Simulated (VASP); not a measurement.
**SiRu: the relaxed cell at several levels of theory**

Which functional gives which lattice for SiRu? The starting structure is a computed structure from the Materials Project. The first relaxation on each setting starts from this cell expanded by 3 % in volume.

Calculated with VASP 6.6.1; Kohn-Sham DFT with plane waves and PAW; PBEsol, LDA, PBE, PBEsol + D3(BJ), r2SCAN and r2SCAN + rVV10.

### Step 1. The starting structure

It takes space group Pm-3m (No. 221, cubic). Conventional cell: a = 2.916 Å, b = 2.916 Å, c = 2.916 Å, α = 90.00°, β = 90.00°, γ = 90.00°. Nearest to Ru lie 8 Si at 2.53 Å. Si has 8 Ru at 2.53 Å nearest. Farther neighbours are not listed.

Structure file:

```
Ru Si
1.0
     2.91612    0.00000    0.00000
     0.00000    2.91612    0.00000
     0.00000    0.00000    2.91612
Ru Si
1 1
Direct
  0.00000 0.00000 0.00000
  0.50000 0.50000 0.50000
```

### Step 2. Relaxation with PBEsol

PBEsol restores the gradient expansion of exchange and is tuned for the cells of solids. This run starts from the cell of an earlier relaxation, which isn't shown; the restart sets up the plane waves anew.

INCAR

```
SYSTEM = SiRu
PREC = Accurate
ENCUT = 450
EDIFF = 1E-06
NELM = 100
ISMEAR = 0
SIGMA = 0.05
LREAL = .FALSE.
ALGO = Normal
GGA = PS
NBANDS = 15
LASPH = .TRUE.
LORBIT = 11
LWAVE = .FALSE.
LCHARG = .FALSE.
KPAR = 4
IBRION = 2
NSW = 50
ISIF = 3
EDIFFG = -0.006
```

POSCAR

```
SiRu
1.0
    2.9103264662      0.0000000000      0.0000000000
    0.0000000000      2.9103264662      0.0000000000
    0.0000000000      0.0000000000      2.9103264662
Ru Si
1 1
Direct
    0.0000000000      0.0000000000      0.0000000000
    0.5000000000      0.5000000000      0.5000000000
```

KPOINTS

```
Automatic mesh
0
Gamma
12 12 12
0 0 0
```

Potentials, in the order of the species: Ru_pv and Si (PBE family, release 64).

Started as:

```sh
> mpirun -np 4 vasp_std
```

Log:

```text
[banner, memory and clock lines left out]
running    4 mpi-ranks, on    1 nodes
 distrk:  each k-point on    1 cores,    4 groups
 distr:  one band on    1 cores,    1 groups

 POSCAR found type information on POSCAR RuSi
 POSCAR found :  2 types and       2 ions
|                                                                             |
|               ----> ADVICE to this user running VASP <----                  |
|                                                                             |
|     You enforced a specific xc type in the INCAR file but a different       |
|     [... a line on the potential file left out ...]
|     I HOPE YOU KNOW WHAT YOU ARE DOING!                                     |
|                                                                             |

 LDA part: xc-table for (Slater+PW92), standard interpolation
 POSCAR, INCAR and KPOINTS ok, starting setup
 FFT: planning ... GRIDC
 FFT: planning ... GRID_SOFT
 FFT: planning ... GRID
 WAVECAR not read
 entering main loop
       N       E                     dE             d eps       ncg     rms          rms(c)
DAV:   1     0.108918530442E+03    0.10892E+03   -0.94391E+03  2544   0.107E+03
DAV:   2    -0.163184347459E+02   -0.12524E+03   -0.12108E+03  2940   0.302E+02
DAV:   3    -0.181529757096E+02   -0.18345E+01   -0.18240E+01  3080   0.381E+01
DAV:   4    -0.181647173156E+02   -0.11742E-01   -0.11739E-01  3029   0.314E+00
DAV:   5    -0.181649748805E+02   -0.25756E-03   -0.25755E-03  3330   0.342E-01    0.182E+01
DAV:   6    -0.174915189336E+02    0.67346E+00   -0.33424E+00  2793   0.201E+01    0.412E+00
DAV:   7    -0.173692387427E+02    0.12228E+00   -0.34999E-01  2702   0.672E+00    0.399E+00
DAV:   8    -0.173446983848E+02    0.24540E-01   -0.53133E-02  2947   0.183E+00    0.347E-01
DAV:   9    -0.173446202226E+02    0.78162E-04   -0.10770E-03  3168   0.215E-01    0.255E-01
DAV:  10    -0.173445882138E+02    0.32009E-04   -0.26268E-04  2877   0.184E-01    0.360E-02
DAV:  11    -0.173445762852E+02    0.11929E-04   -0.28700E-05  3122   0.624E-02    0.129E-02
DAV:  12    -0.173445758571E+02    0.42801E-06   -0.27251E-07  2121   0.497E-03
   1 F= -.17344576E+02 E0= -.17344230E+02  d E =-.173446E+02
 curvature:   0.00 expect dE= 0.000E+00 dE for cont linesearch  0.000E+00
 trial: gam= 0.00000 g(F)=  0.000E+00 g(S)=  0.367E-07 ort = 0.000E+00 (trialstep = 0.100E+01)
 search vector abs. value=  0.368E-07
 reached required accuracy - stopping structural energy minimisation
```

The job ended after 3 s (4 MPI ranks of AMD EPYC 9R45, shared host; peak memory 0.46 GiB; 9 s of CPU time).

The logs omit lines about the potential files and the build; timing stands in the text.

From OUTCAR (step 2):

```text
ion  position               nearest neighbor table
   1  0.000  0.000  0.000-   2 2.52   2 2.52   2 2.52   2 2.52   2 2.52   2 2.52   2 2.52   2 2.52

  LATTYP: Found a simple cubic cell.
 ALAT       =     2.9103264662

 Subroutine GETGRP returns: Found 48 space group operations
 (whereof 48 operations were pure point group operations)

The static configuration has the point symmetry O_h .

 Found     84 irreducible k-points:

   k-points           NKPTS =     84   k-points in BZ     NKDIM =     84   number of bands    NBANDS=     15

   dimension x,y,z NGX =    20 NGY =   20 NGZ =   20
   dimension x,y,z NGXF=    40 NGYF=   40 NGZF=   40

   ENCUT  =  450.0 eV  33.07 Ry    5.75 a.u.   5.03  5.03  5.03*2*pi/ulx,y,z

   NELECT =      18.0000    total number of electrons

 k-points in reciprocal lattice and weights: Automatic mesh
   0.00000000  0.00000000  0.00000000       0.001
   0.08333333  0.00000000  0.00000000       0.003
   0.16666667  0.00000000  0.00000000       0.003
   0.25000000  0.00000000  0.00000000       0.003
   0.33333333  0.00000000  0.00000000       0.003
   0.41666667  0.00000000  0.00000000       0.003
   0.50000000  0.00000000  0.00000000       0.002
   0.08333333  0.08333333  0.00000000       0.007
   0.16666667  0.08333333  0.00000000       0.014
[...]
0.50000000  0.50000000  0.41666667       0.003
   0.50000000  0.50000000  0.50000000       0.001

 average (electrostatic) potential at core
       1 -66.2690       2 -76.4079

 E-fermi :  13.4706

 k-point     1 :       0.0000    0.0000    0.0000
  band No.  band energies     occupation
    ...
      5       8.2296      2.00000
      6       8.2296      2.00000
      7      12.5482      2.00000
      8      12.5482      2.00000
      9      12.5482      2.00000
     10      16.0979      0.00000
     11      16.0979      0.00000
     12      16.0979      0.00000
     13      22.9023      0.00000
     14      22.9023      0.00000
    ...

 k-point     2 :       0.0833    0.0000    0.0000
  band No.  band energies     occupation
    ...
      5       8.2425      2.00000
      6       8.2862      2.00000
      7      12.2588      2.00000
      8      12.2588      2.00000
      9      12.5701      2.00000
     10      15.6122      0.00000
     11      16.4848      0.00000
     12      16.4848      0.00000
     13      22.5555      0.00000
     14      23.2720      0.00000
    ...

 k-point     3 :       0.1667    0.0000    0.0000
  band No.  band energies     occupation
    ...
      5       8.1847      2.00000
      6       8.4466      2.00000
      7      11.6469      2.00000
      8      11.6469      2.00000
      9      12.6307      2.00000
     10      14.6986      0.00000
     11      17.3953      0.00000
     12      17.3953      0.00000
     13      21.6977      0.00000
     14      23.7357      0.00000
    ...

  Total       -0.0007120     -0.0007120     -0.0007120     -0.0000000      0.0000000     -0.0000000
  in kB       -0.0462740     -0.0462740     -0.0462740     -0.0000000      0.0000000     -0.0000000
  external PRESSURE =      -0.0462740 kB  Pullay stress =       0.0000000 kB

  energy-cutoff  :      450.00
  volume of cell :       24.65
      direct lattice vectors                 reciprocal lattice vectors
     2.910326466  0.000000000  0.000000000     0.343604064  0.000000000  0.000000000
     0.000000000  2.910326466  0.000000000     0.000000000  0.343604064  0.000000000
     0.000000000  0.000000000  2.910326466     0.000000000  0.000000000  0.343604064

 POSITION                                       TOTAL-FORCE (eV/Angst)
 -----------------------------------------------------------------------------------
      0.00000      0.00000      0.00000         0.000000      0.000000      0.000000
      1.45516      1.45516      1.45516         0.000000      0.000000      0.000000
 -----------------------------------------------------------------------------------
    total drift:                               -0.000000      0.000000     -0.000000

  FREE ENERGIE OF THE ION-ELECTRON SYSTEM (eV)
  ---------------------------------------------------
  free  energy   TOTEN  =       -17.3445758571 eV

  energy  without entropy=      -17.3438834529  energy(sigma->0) =      -17.34422966

 reached required accuracy - stopping structural energy minimisation

 total charge
# of ion       s       p       d       tot
------------------------------------------
    1        0.336   6.319   6.258  12.913
    2        0.729   0.844   0.000   1.572
--------------------------------------------------
tot          1.065   7.163   6.258  14.485

[... 3 further parts left out ...]
```

The PAW data sets were made with PBE, which is usual practice but a small mismatch for other functionals. The run keeps the 48 symmetry operations of its start, so it cannot find a distortion of lower symmetry.

With PBEsol the relaxed cell holds 12.325 Å³ an atom, -0.60 % against the starting cell, with a = 2.910 Å.

### Step 3. Relaxation with LDA

LDA, the lowest rung, knows the local density alone. This run starts from the cell of an earlier relaxation, which isn't shown; the restart sets up the plane waves anew.

Changes to INCAR since step 2:

```diff
@@ -9,3 +9,3 @@
 ALGO = Normal
-GGA = PS
+GGA = CA
 NBANDS = 15
```

POSCAR

```
SiRu
1.0
    2.8960547703      0.0000000000      0.0000000000
    0.0000000000      2.8960547703      0.0000000000
    0.0000000000      0.0000000000      2.8960547703
Ru Si
1 1
Direct
    0.0000000000      0.0000000000      0.0000000000
    0.5000000000      0.5000000000      0.5000000000
```

KPOINTS is that of step 2.

The projector-augmented-wave data sets are Ru_pv and Si (LDA family, release 64).

Started as:

```sh
> mpirun -np 4 vasp_std
```

Log:

```text
[banner, memory and clock lines left out]
running    4 mpi-ranks, on    1 nodes
[...]
LDA part: xc-table for (Slater(with rela. corr.)+CA(PZ))
 , standard interpolation
 POSCAR, INCAR and KPOINTS ok, starting setup
[...]
entering main loop
       N       E                     dE             d eps       ncg     rms          rms(c)
DAV:   1     0.110116217839E+03    0.11012E+03   -0.93065E+03  2520   0.107E+03
DAV:   2    -0.168944891493E+02   -0.12701E+03   -0.12266E+03  2877   0.305E+02
DAV:   3    -0.187749674959E+02   -0.18805E+01   -0.18729E+01  3066   0.388E+01
DAV:   4    -0.187871054599E+02   -0.12138E-01   -0.12134E-01  3107   0.322E+00
[...]
DAV:  10    -0.180596651452E+02    0.64703E-04   -0.27274E-04  2821   0.183E-01    0.307E-02
DAV:  11    -0.180596586577E+02    0.64875E-05   -0.22156E-05  3199   0.538E-02    0.113E-02
DAV:  12    -0.180596585268E+02    0.13090E-06   -0.21052E-07  2072   0.452E-03
   1 F= -.18059659E+02 E0= -.18059370E+02  d E =-.180597E+02
[...]
DAV:   2    -0.180596947931E+02    0.30353E-03   -0.16602E-03  2555   0.457E-01    0.589E-02
DAV:   3    -0.180596515295E+02    0.43264E-04   -0.99519E-05  2688   0.111E-01    0.136E-02
DAV:   4    -0.180596492087E+02    0.23207E-05   -0.14846E-05  2772   0.285E-02    0.573E-03
DAV:   5    -0.180596492515E+02   -0.42767E-07   -0.22902E-07  1701   0.417E-03
   2 F= -.18059649E+02 E0= -.18059357E+02  d E =0.927530E-05
 trial-energy change:    0.000009  1 .order    0.000009   -0.000015    0.000032
 step:   0.3153(harm=  0.3153)  dis= 0.00000  next Energy=   -18.059661 (dE=-0.234E-05)
[...]
N       E                     dE             d eps       ncg     rms          rms(c)
DAV:   1    -0.180598231512E+02   -0.17394E-03   -0.24033E-03  2534   0.608E-01    0.126E-01
DAV:   2    -0.180596818891E+02    0.14126E-03   -0.77411E-04  2527   0.312E-01    0.401E-02
DAV:   3    -0.180596617427E+02    0.20146E-04   -0.46276E-05  2534   0.755E-02    0.931E-03
DAV:   4    -0.180596606380E+02    0.11047E-05   -0.72011E-06  2758   0.195E-02    0.383E-03
DAV:   5    -0.180596606428E+02   -0.48651E-08   -0.11872E-07  1309   0.297E-03
   3 F= -.18059661E+02 E0= -.18059371E+02  d E =-.211606E-05
[...]
reached required accuracy - stopping structural energy minimisation
```

It took 4.4 s on 4 MPI ranks; peak memory 0.45 GiB.

From OUTCAR (step 3):

```text
  Total        0.0008597      0.0008597      0.0008597     -0.0000000     -0.0000000      0.0000000
  in kB        0.0567259      0.0567259      0.0567259     -0.0000000     -0.0000000      0.0000000
  external PRESSURE =       0.0567259 kB  Pullay stress =       0.0000000 kB

 POSITION                                       TOTAL-FORCE (eV/Angst)
 -----------------------------------------------------------------------------------
      0.00000      0.00000      0.00000         0.000000      0.000000      0.000000
      1.44787      1.44787      1.44787        -0.000000     -0.000000      0.000000
 -----------------------------------------------------------------------------------
    total drift:                               -0.000000      0.000000     -0.000000

  FREE ENERGIE OF THE ION-ELECTRON SYSTEM (eV)
  ---------------------------------------------------
  free  energy   TOTEN  =       -18.0596606428 eV

  energy  without entropy=      -18.0590813243  energy(sigma->0) =      -18.05937098

[... 2 parts as in an earlier step ...]

[... 2 further parts left out ...]
[key lines of the parts left out:]
E-fermi :  13.7679
```

With LDA the relaxed cell holds 12.141 Å³ an atom, -2.08 % against the starting cell, with a = 2.896 Å. That is -1.50 % from PBEsol.

### Step 4. Relaxation with PBE

PBE, the usual starting point, adds the gradient of the density.

Changes to INCAR since step 3:

```diff
@@ -9,3 +9,3 @@
 ALGO = Normal
-GGA = CA
+GGA = PE
 NBANDS = 15
```

POSCAR

```
SiRu
1.0
    2.9449984634      0.0000000000      0.0000000000
    0.0000000000      2.9449984634      0.0000000000
    0.0000000000      0.0000000000      2.9449984634
Ru Si
1 1
Direct
    0.0000000000      0.0000000000      0.0000000000
    0.5000000000      0.5000000000      0.5000000000
```

KPOINTS is that of step 3.

PAW data sets: Ru_pv and Si (PBE family, release 64).

Started as:

```sh
> mpirun -np 4 vasp_std
```

Log:

```text
[banner, memory and clock lines left out]
running    4 mpi-ranks, on    1 nodes
[...]
LDA part: xc-table for (Slater+PW92), standard interpolation
 POSCAR, INCAR and KPOINTS ok, starting setup
[...]
entering main loop
       N       E                     dE             d eps       ncg     rms          rms(c)
DAV:   1     0.112669434774E+03    0.11267E+03   -0.93414E+03  2544   0.106E+03
DAV:   2    -0.146962391095E+02   -0.12737E+03   -0.12335E+03  2884   0.304E+02
DAV:   3    -0.166004548131E+02   -0.19042E+01   -0.18949E+01  3122   0.387E+01
DAV:   4    -0.166133796270E+02   -0.12925E-01   -0.12920E-01  3048   0.329E+00
[...]
DAV:  10    -0.159030084300E+02    0.47519E-05   -0.24852E-04  2835   0.172E-01    0.241E-02
DAV:  11    -0.159029983025E+02    0.10128E-04   -0.19898E-05  3206   0.515E-02    0.105E-02
DAV:  12    -0.159029973807E+02    0.92175E-06   -0.52154E-07  2058   0.576E-03
   1 F= -.15902997E+02 E0= -.15902590E+02  d E =-.159030E+02
[...]
DAV:   8    -0.158993933240E+02    0.10120E-05   -0.58263E-08  1638   0.225E-03    0.837E-04
DAV:   9    -0.158993933227E+02    0.13122E-08   -0.10226E-08  1421   0.990E-04
   2 F= -.15899393E+02 E0= -.15899061E+02  d E =0.360406E-02
 trial-energy change:    0.003604  1 .order    0.003835   -0.008619    0.016288
 step:   0.3588(harm=  0.3460)  dis= 0.00000  next Energy=   -15.904554 (dE=-0.156E-02)
[...]
N       E                     dE             d eps       ncg     rms          rms(c)
DAV:   1    -0.159918844316E+02   -0.92491E-01   -0.12423E+00  2534   0.137E+01    0.266E+00
DAV:   2    -0.159207278215E+02    0.71157E-01   -0.45818E-01  2520   0.733E+00    0.960E-01
DAV:   3    -0.159049962557E+02    0.15732E-01   -0.39732E-02  2527   0.202E+00    0.224E-01
DAV:   4    -0.159045053681E+02    0.49089E-03   -0.37518E-03  2779   0.445E-01    0.813E-02
DAV:   5    -0.159045357657E+02   -0.30398E-04   -0.41162E-05  3148   0.564E-02    0.643E-02
DAV:   6    -0.159045594201E+02   -0.23654E-04   -0.33504E-05  2884   0.521E-02    0.794E-03
DAV:   7    -0.159045596173E+02   -0.19728E-06   -0.44747E-07  2327   0.708E-03
   3 F= -.15904560E+02 E0= -.15904162E+02  d E =-.156224E-02
[...]
reached required accuracy - stopping structural energy minimisation
```

The job ended after 6.2 s (4 MPI ranks; peak memory 0.5 GiB).

OUTCAR, selected parts (step 4):

```text
  Total        0.0023533      0.0023533      0.0023533     -0.0000000     -0.0000000      0.0000000
  in kB        0.1489445      0.1489445      0.1489445     -0.0000000     -0.0000000      0.0000000
  external PRESSURE =       0.1489445 kB  Pullay stress =       0.0000000 kB

 POSITION                                       TOTAL-FORCE (eV/Angst)
 -----------------------------------------------------------------------------------
      0.00000      0.00000      0.00000        -0.000000     -0.000000      0.000000
      1.46810      1.46810      1.46810         0.000000      0.000000      0.000000
 -----------------------------------------------------------------------------------
    total drift:                               -0.000000      0.000000     -0.000000

  FREE ENERGIE OF THE ION-ELECTRON SYSTEM (eV)
  ---------------------------------------------------
  free  energy   TOTEN  =       -15.9045596173 eV

  energy  without entropy=      -15.9037635084  energy(sigma->0) =      -15.90416156

[... 2 parts as in an earlier step ...]

[... 2 further parts left out ...]
[key lines of the parts left out:]
E-fermi :  13.1086
```

With PBE the relaxed cell holds 12.657 Å³ an atom, +2.08 % against the starting cell, with a = 2.936 Å. That is +2.69 % from PBEsol.

### Step 5. Relaxation with PBEsol + D3(BJ)

D3 with Becke-Johnson damping keeps a finite attraction at short range. This run starts from the cell of an earlier relaxation, which isn't shown; the restart sets up the plane waves anew.

Changes to INCAR since step 4:

```diff
@@ -9,3 +9,4 @@
 ALGO = Normal
-GGA = PE
+GGA = PS
+IVDW = 12
 NBANDS = 15
```

POSCAR

```
SiRu
1.0
    2.8854522617      0.0000000000      0.0000000000
    0.0000000000      2.8854522617      0.0000000000
    0.0000000000      0.0000000000      2.8854522617
Ru Si
1 1
Direct
    0.0000000000      0.0000000000      0.0000000000
    0.5000000000      0.5000000000      0.5000000000
```

KPOINTS is that of step 4.

Started as:

```sh
> mpirun -np 4 vasp_std
```

Log:

```text
[banner, memory and clock lines left out]
running    4 mpi-ranks, on    1 nodes
[...]
[... a notice as in an earlier step ...]

 LDA part: xc-table for (Slater+PW92), standard interpolation
 POSCAR, INCAR and KPOINTS ok, starting setup
[...]
entering main loop
       N       E                     dE             d eps       ncg     rms          rms(c)
DAV:   1     0.110998971194E+03    0.11100E+03   -0.93681E+03  2536   0.106E+03
DAV:   2    -0.162072471731E+02   -0.12721E+03   -0.12290E+03  2870   0.306E+02
DAV:   3    -0.181383420242E+02   -0.19311E+01   -0.19177E+01  3157   0.392E+01
DAV:   4    -0.181500917053E+02   -0.11750E-01   -0.11747E-01  3019   0.316E+00
[...]
DAV:  10    -0.173299435903E+02    0.21011E-04   -0.23228E-04  2870   0.175E-01    0.436E-02
DAV:  11    -0.173299301289E+02    0.13461E-04   -0.31176E-05  3094   0.664E-02    0.121E-02
DAV:  12    -0.173299296957E+02    0.43321E-06   -0.29504E-07  2177   0.522E-03
   1 F= -.18439351E+02 E0= -.18439043E+02  d E =-.184394E+02
[...]
reached required accuracy - stopping structural energy minimisation
```

The job ended after 3 s (4 MPI ranks; peak memory 0.5 GiB; 9 s of CPU time).

From OUTCAR (step 5):

```text
 Edisp (eV)   -1.10942

  Total      -0.00716    -0.00716    -0.00716     0.00000    -0.00000    -0.00000
  in kB      -0.47730    -0.47730    -0.47730     0.00000    -0.00000    -0.00000
  external pressure =       -0.48 kB  Pullay stress =        0.00 kB

 POSITION                                       TOTAL-FORCE (eV/Angst)
 -----------------------------------------------------------------------------------
      0.00000      0.00000      0.00000         0.000000      0.000000      0.000000
      1.44273      1.44273      1.44273         0.000000      0.000000      0.000000
 -----------------------------------------------------------------------------------
    total drift:                               -0.000000      0.000000     -0.000000

  FREE ENERGIE OF THE ION-ELECTRON SYSTEM (eV)
  ---------------------------------------------------
  free  energy   TOTEN  =       -18.4393513825 eV

  energy  without entropy=      -18.4387349877  energy(sigma->0) =      -18.43904319

[... 2 parts as in an earlier step ...]

[... 2 further parts left out ...]
[key lines of the parts left out:]
E-fermi :  13.9637
```

With PBEsol + D3(BJ) the relaxed cell holds 12.012 Å³ an atom, -3.12 % against the starting cell, with a = 2.885 Å. That is -2.54 % from PBEsol.

(Continued in part 2 of 2.)

[Lines on the potential files, build, host, timing and source positions are cut from VASP's logs without a mark.]

[Logs are printed without paths, hosts, clocks, repeated set-up lines and the standing remarks that a program may print on its own settings, such as how far it seeks lower states.]

[Hosts, paths, dates, database ids (printed as entryN), source tags and the programs' standing remarks are cut or masked in the printed files.]
